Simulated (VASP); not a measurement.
# SnPt3 (Pm-3m) in VASP: single point with r2SCAN

Aim: the single point of SnPt3 with r2SCAN.

All numbers are computed with VASP 6.6.1; they aren't measurements. Logs are shortened: lines on timing, memory, paths and dates and some standing lists are left out, and cuts for length are marked.

**1. The cell of the first run**

The structure is cubic, space group Pm-3m (No. 221). The conventional cell has a = 4.000 Å, b = 4.000 Å, c = 4.000 Å, α = 90.00°, β = 90.00°, γ = 90.00°. Within 3.7 Å of Sn (site symmetry m-3m) lie 12 Pt at 2.83 Å. Pt (site symmetry 4/mmm) has 4 Sn at 2.83 Å and 8 Pt at 2.83 Å within 3.7 Å.

**2. Single point, r2SCAN**

POSCAR

```
SnPt3
1.0
    4.0000000000      0.0000000000      0.0000000000
    0.0000000000      4.0000000000      0.0000000000
    0.0000000000      0.0000000000      4.0000000000
Sn Pt
1 3
Direct
    0.0000000000      0.0000000000      0.0000000000
    0.0000000000      0.5000000000      0.5000000000
    0.5000000000      0.0000000000      0.5000000000
    0.5000000000      0.5000000000      0.0000000000
```

INCAR.step1

```
SYSTEM = SnPt3
PREC = Accurate
ENCUT = 550
ISMEAR = -1
SIGMA = 0.05
LREAL = .FALSE.
LASPH = .TRUE.
NELM = 120
NBANDS = 30
GGA = PE
ALGO = Normal
EDIFF = 1E-5
LWAVE = .TRUE.
LCHARG = .FALSE.
GGA_COMPAT = .FALSE.
```

INCAR.step2

```
SYSTEM = SnPt3
PREC = Accurate
ENCUT = 550
EDIFF = 1E-6
ISMEAR = -1
SIGMA = 0.05
LREAL = .FALSE.
LASPH = .TRUE.
NELM = 120
ALGO = Normal
ISIF = 2
LWAVE = .FALSE.
LCHARG = .FALSE.
METAGGA = R2SCAN
LMIXTAU = .TRUE.
NBANDS = 30
ISTART = 1
GGA_COMPAT = .FALSE.
```

KPOINTS

```
regular mesh
0
G
  4 4 4
  0 0 0
```

Potentials or basis: VASP PAW PBE potentials, release 64 (Sn_d, Pt).

Launch:

```bash
cat potpaw_PBE.64/Sn_d/POTCAR potpaw_PBE.64/Pt/POTCAR > POTCAR
cp INCAR.step1 INCAR
mpirun -np 1 vasp_std > vasp.out
cp INCAR.step2 INCAR
mpirun -np 1 vasp_std > vasp.out
```

OUTCAR:

```text
SYSTEM = SnPt3
   PREC = Accurate
   ENCUT = 550
   EDIFF = 1E-6
   ISMEAR = -1
   LREAL = .FALSE.
   LASPH = .TRUE.
   NELM = 120
   ISIF = 2
   METAGGA = R2SCAN
   ISTART = 1

 ion  position               nearest neighbor table
   1  0.000  0.000  0.000-   2 2.83   3 2.83   4 2.83   2 2.83   3 2.83   2 2.83   4 2.83   2 2.83
                             3 2.83   4 2.83   3 2.83   4 2.83
   2  0.000  0.500  0.500-   1 2.83   3 2.83   4 2.83   1 2.83   4 2.83   1 2.83   3 2.83   1 2.83
                             3 2.83   4 2.83   4 2.83   3 2.83
   3  0.500  0.000  0.500-   1 2.83   2 2.83   4 2.83   1 2.83   4 2.83   2 2.83   4 2.83   4 2.83
                             1 2.83   2 2.83   1 2.83   2 2.83
   4  0.500  0.500  0.000-   1 2.83   2 2.83   3 2.83   2 2.83   3 2.83   1 2.83   3 2.83   3 2.83
                             1 2.83   2 2.83   2 2.83   1 2.83

  LATTYP: Found a simple cubic cell.
 ALAT       =     4.0000000000

  Lattice vectors:

 A1 = (   4.0000000000,   0.0000000000,   0.0000000000)
 A2 = (   0.0000000000,   4.0000000000,   0.0000000000)
 A3 = (   0.0000000000,   0.0000000000,   4.0000000000)

Analysis of symmetry for initial positions (statically):
=====================================================================
 Subroutine PRICEL returns:
 Original cell was already a primitive cell.

 Routine SETGRP: Setting up the symmetry group for a
 simple cubic supercell.

 Subroutine GETGRP returns: Found 48 space group operations
 (whereof 48 operations were pure point group operations)
 out of a pool of 48 trial point group operations.

The static configuration has the point symmetry O_h .

Analysis of symmetry for dynamics (positions and initial velocities):
=====================================================================
 Subroutine PRICEL returns:
 Original cell was already a primitive cell.

 Routine SETGRP: Setting up the symmetry group for a
 simple cubic supercell.

 Subroutine GETGRP returns: Found 48 space group operations
 (whereof 48 operations were pure point group operations)
 out of a pool of 48 trial point group operations.

The dynamic configuration has the point symmetry O_h .

 Subroutine INISYM returns: Found 48 space group operations
 (whereof 48 operations are pure point group operations),
 and found     1 'primitive' translations

----------------------------------------------------------------------------------------

                                     Primitive cell

  volume of cell :      64.0000

  direct lattice vectors                    reciprocal lattice vectors
     4.000000000  0.000000000  0.000000000     0.250000000  0.000000000  0.000000000
     0.000000000  4.000000000  0.000000000     0.000000000  0.250000000  0.000000000
     0.000000000  0.000000000  4.000000000     0.000000000  0.000000000  0.250000000

  length of vectors
     4.000000000  4.000000000  4.000000000     0.250000000  0.250000000  0.250000000

  position of ions in fractional coordinates (direct lattice)
     0.000000000  0.000000000  0.000000000
     0.000000000  0.500000000  0.500000000
     0.500000000  0.000000000  0.500000000
     0.500000000  0.500000000  0.000000000

  ion indices of the primitive-cell ions
   primitive index   ion index
                 1           1
                 2           2
                 3           3
                 4           4

----------------------------------------------------------------------------------------

 KPOINTS: regular mesh

Automatic generation of k-mesh.
 Grid dimensions read from file:
 generate k-points for:    4    4    4

 Generating k-lattice:

  Cartesian coordinates                     Fractional coordinates (reciprocal lattice)
     0.062500000  0.000000000  0.000000000     0.250000000  0.000000000  0.000000000
     0.000000000  0.062500000  0.000000000     0.000000000  0.250000000  0.000000000
     0.000000000  0.000000000  0.062500000     0.000000000  0.000000000  0.250000000

  Length of vectors
     0.062500000  0.062500000  0.062500000

  Shift w.r.t. Gamma in fractional coordinates (k-lattice)
     0.000000000  0.000000000  0.000000000

 Subroutine IBZKPT returns following result:
 ===========================================

 Found     10 irreducible k-points:

 Following reciprocal coordinates:
            Coordinates               Weight
  0.000000  0.000000  0.000000      1.000000
  0.250000  0.000000  0.000000      6.000000
  0.500000  0.000000  0.000000      3.000000
  0.250000  0.250000  0.000000     12.000000
  0.500000  0.250000  0.000000     12.000000
  0.500000  0.500000  0.000000      3.000000
  0.250000  0.250000  0.250000      8.000000
  0.500000  0.250000  0.250000     12.000000
  0.500000  0.500000  0.250000      6.000000
  0.500000  0.500000  0.500000      1.000000
   k-points           NKPTS =     10   k-points in BZ     NKDIM =     10   number of bands    NBANDS=     30
   number of dos      NEDOS =    301   number of ions     NIONS =      4
   total plane-waves  NPLWV =  32768
   dimension x,y,z NGX =    32 NGY =   32 NGZ =   32
   dimension x,y,z NGXF=    64 NGYF=   64 NGZF=   64
   ions per type =               1   3
   NGX,Y,Z   is equivalent  to a cutoff of  13.30, 13.30, 13.30 a.u.
   NGXF,Y,Z  is equivalent  to a cutoff of  26.60, 26.60, 26.60 a.u.
 SYSTEM =  SnPt3
   PREC   = accura    normal or accurate (medium, high low for compatibility)
   ISTART =      1    job   : 0-new  1-cont  2-samecut
   ICHARG =      0    charge: 1-file 2-atom 10-const
   ISPIN  =      1    spin polarized calculation?
   LNONCOLLINEAR =      F non collinear calculations
   LSORBIT =      F    spin-orbit coupling
   LASPH  =      T    aspherical Exc in radial PAW
   ENCUT  =  550.0 eV  40.42 Ry    6.36 a.u.   7.65  7.65  7.65*2*pi/ulx,y,z
   NELM   =    120;   NELMIN=  2; NELMDL=  0     # of ELM steps
   EDIFF  = 0.1E-05   stopping-criterion for ELM
   LREAL  =      F    real-space projection
   EDIFFG = 0.1E-04   stopping-criterion for IOM
   NSW    =      0    number of steps for IOM
   IBRION =     -1    ionic relax: 0-MD 1-quasi-New 2-CG
   NFREE  =      0    steps in history (QN), initial steepest desc. (CG)
   ISIF   =      2    stress and relaxation
   ISYM   =      2    0-nonsym 1-usesym 2-fastsym
   POTIM  = 0.5000    time-step for ionic-motion
   TEBEG  =    0.0;   TEEND  =   0.0 temperature during run
   PSTRESS=    0.0 pullay stress
   NELECT =      44.0000    total number of electrons
   NUPDOWN=      -1.0000    fix difference up-down
   EMIN   =  10.00;   EMAX   =-10.00  energy-range for DOS
   EFERMI =   0.00;   METHOD = LEGACY
   ISMEAR =    -1;   SIGMA  =   0.05  broadening in eV -4-tet -1-fermi 0-gaus
   EFERMI_NEDOS =   21; number of points for ismear=-14 and -15
   IALGO  =     38    algorithm
   IMIX   =      4    mixing-type and parameters
     AMIX     =   0.40;   BMIX     =  1.00
     AMIX_MAG =   1.60;   BMIX_MAG =  1.00
  volume/ion in A,a.u.               =      16.00       107.97
  Fermi-wavevector in a.u.,A,eV,Ry     =   1.444882  2.730431 28.404667  2.087684
  Thomas-Fermi vector in A             =   2.563127
   LORBIT       =      0    0 simple, 1 ext, 2 COOP (PROOUT), +10 PAW based schemes
   METAGGA = R2SCAN    functional components
   LHFCALC =     F    Hartree Fock is set to
   AEXX    =    0.0000 exact exchange contribution
   IVDW    =     0    specifies the selected vdW correction
   LEPSILON=     F    determine dielectric tensor
   LRPA    =     F    only Hartree local field effects (RPA)
 non-spin polarized calculation
  energy-cutoff  :      550.00
  volume of cell :       64.00
 maximum number of plane-waves:      1924
 NGX is ok and might be reduce to    32
   NGX = 15   NGY = 15   NGZ = 15

 number of electron      44.0000016 magnetization

 Free energy of the ion-electron system (eV)
  ---------------------------------------------------
  ext. energy  EPLUGINS =         0.00000000
  ---------------------------------------------------
  free energy    TOTEN  =      -180.82965355 eV

  energy without entropy =     -180.81581428  energy(sigma->0) =     -180.82273391

 E-fermi :  12.0019     XC(G=0): -14.2710

 val. band max:       11.9728617964   @ k =   0.5000   0.0000   0.0000
 cond. band min:      12.2032324826   @ k =   0.5000   0.5000   0.2500
 fundamental gap:      0.2303706862
 Fermi energy:        12.0018611028

 k-point     1 :       0.0000    0.0000    0.0000
  band No.  band energies     occupation
      1     -10.9504      2.00000
      2     -10.9504      2.00000
      3     -10.9389      2.00000
      4     -10.9389      2.00000
      5     -10.9389      2.00000
      6      -0.6383      2.00000
[... 22 lines left out ...]
     29      20.0968      0.00000
     30      20.0968      0.00000

 k-point     2 :       0.2500    0.0000    0.0000
  band No.  band energies     occupation
      1     -10.9422      2.00000
      2     -10.9373      2.00000
      3     -10.9310      2.00000
      4     -10.9310      2.00000
      5     -10.9279      2.00000
      6       0.0851      2.00000
[... 22 lines left out ...]
     29      19.7010      0.00000
     30      20.5676      0.00000

 k-point     3 :       0.5000    0.0000    0.0000
  band No.  band energies     occupation
      1     -10.9358      2.00000
      2     -10.9339      2.00000
      3     -10.9231      2.00000
      4     -10.9231      2.00000
      5     -10.9054      2.00000
      6       1.5541      2.00000
[... 22 lines left out ...]
     29      19.5897      0.00000
     30      20.8146      0.00000

 k-point     4 :       0.2500    0.2500    0.0000
  band No.  band energies     occupation
      1     -10.9393      2.00000
      2     -10.9308      2.00000
      3     -10.9295      2.00000
      4     -10.9258      2.00000
      5     -10.9136      2.00000
      6       0.7446      2.00000
[... 154 lines left out ...]
     29      21.2057      0.00000
     30      22.4778      0.00000

 k-point     9 :       0.5000    0.5000    0.2500
  band No.  band energies     occupation
      1     -10.9544      2.00000
      2     -10.9396      2.00000
      3     -10.9396      2.00000
      4     -10.9029      2.00000
      5     -10.8832      2.00000
      6       2.1654      2.00000
[... 22 lines left out ...]
     29      22.5619      0.00000
     30      25.0294      0.00000

 k-point    10 :       0.5000    0.5000    0.5000
  band No.  band energies     occupation
      1     -10.9561      2.00000
      2     -10.9561      2.00000
      3     -10.9561      2.00000
      4     -10.8876      2.00000
      5     -10.8876      2.00000
      6       1.8276      2.00000
[... 22 lines left out ...]
     29      24.9646      0.00000
     30      24.9646      0.00000

------------------------ aborting loop because EDIFF is reached ----------------------------------------

  FORCE on cell =-STRESS in cart. coord.  units (eV):
  Direction    XX          YY          ZZ          XY          YZ          ZX
  --------------------------------------------------------------------------------------
  -------------------------------------------------------------------------------------
  Total        2.0985683      2.0985683      2.0985683      0.0000000     -0.0000000      0.0000000
  in kB       52.5356035     52.5356035     52.5356035      0.0000000     -0.0000000      0.0000000
  external PRESSURE =      52.5356035 kB  Pullay stress =       0.0000000 kB

 VOLUME and BASIS-vectors are now :
 -----------------------------------------------------------------------------
  energy-cutoff  :      550.00
  volume of cell :       64.00
      direct lattice vectors                 reciprocal lattice vectors
     4.000000000  0.000000000  0.000000000     0.250000000  0.000000000  0.000000000
     0.000000000  4.000000000  0.000000000     0.000000000  0.250000000  0.000000000
     0.000000000  0.000000000  4.000000000     0.000000000  0.000000000  0.250000000

 POSITION                                       TOTAL-FORCE (eV/Angst)
 -----------------------------------------------------------------------------------
      0.00000      0.00000      0.00000         0.000000      0.000000      0.000000
      0.00000      2.00000      2.00000         0.000000      0.000000      0.000000
      2.00000      0.00000      2.00000         0.000000      0.000000      0.000000
      2.00000      2.00000      0.00000         0.000000      0.000000      0.000000
 -----------------------------------------------------------------------------------
    total drift:                                0.000000     -0.000000     -0.000000

  FREE ENERGIE OF THE ION-ELECTRON SYSTEM (eV)
  ---------------------------------------------------
  free  energy   TOTEN  =      -180.8296535465 eV

  energy  without entropy=     -180.8158142828  energy(sigma->0) =     -180.82273391
```

Run time: 84 s. Hardware: 1 thread of Intel Xeon (Emerald Rapids), shared host; peak memory 0.19 GiB.

Results:

- Free energy: -180.8297 eV
- Pressure: 5.3 GPa
- Band gap on the k mesh: zero (bands 22 and 23 overlap by 0.50 eV)

Caveat: the k points lie up to 0.39 Å⁻¹ apart, too coarse for converged energies and pressures of a metal; the PAW data sets were made with another functional, which shifts forces and pressure a little; spin-orbit coupling is left out, which moves the levels of the heavy elements.

The gap in the log of VASP goes by the Fermi energy; the results here count the filled bands.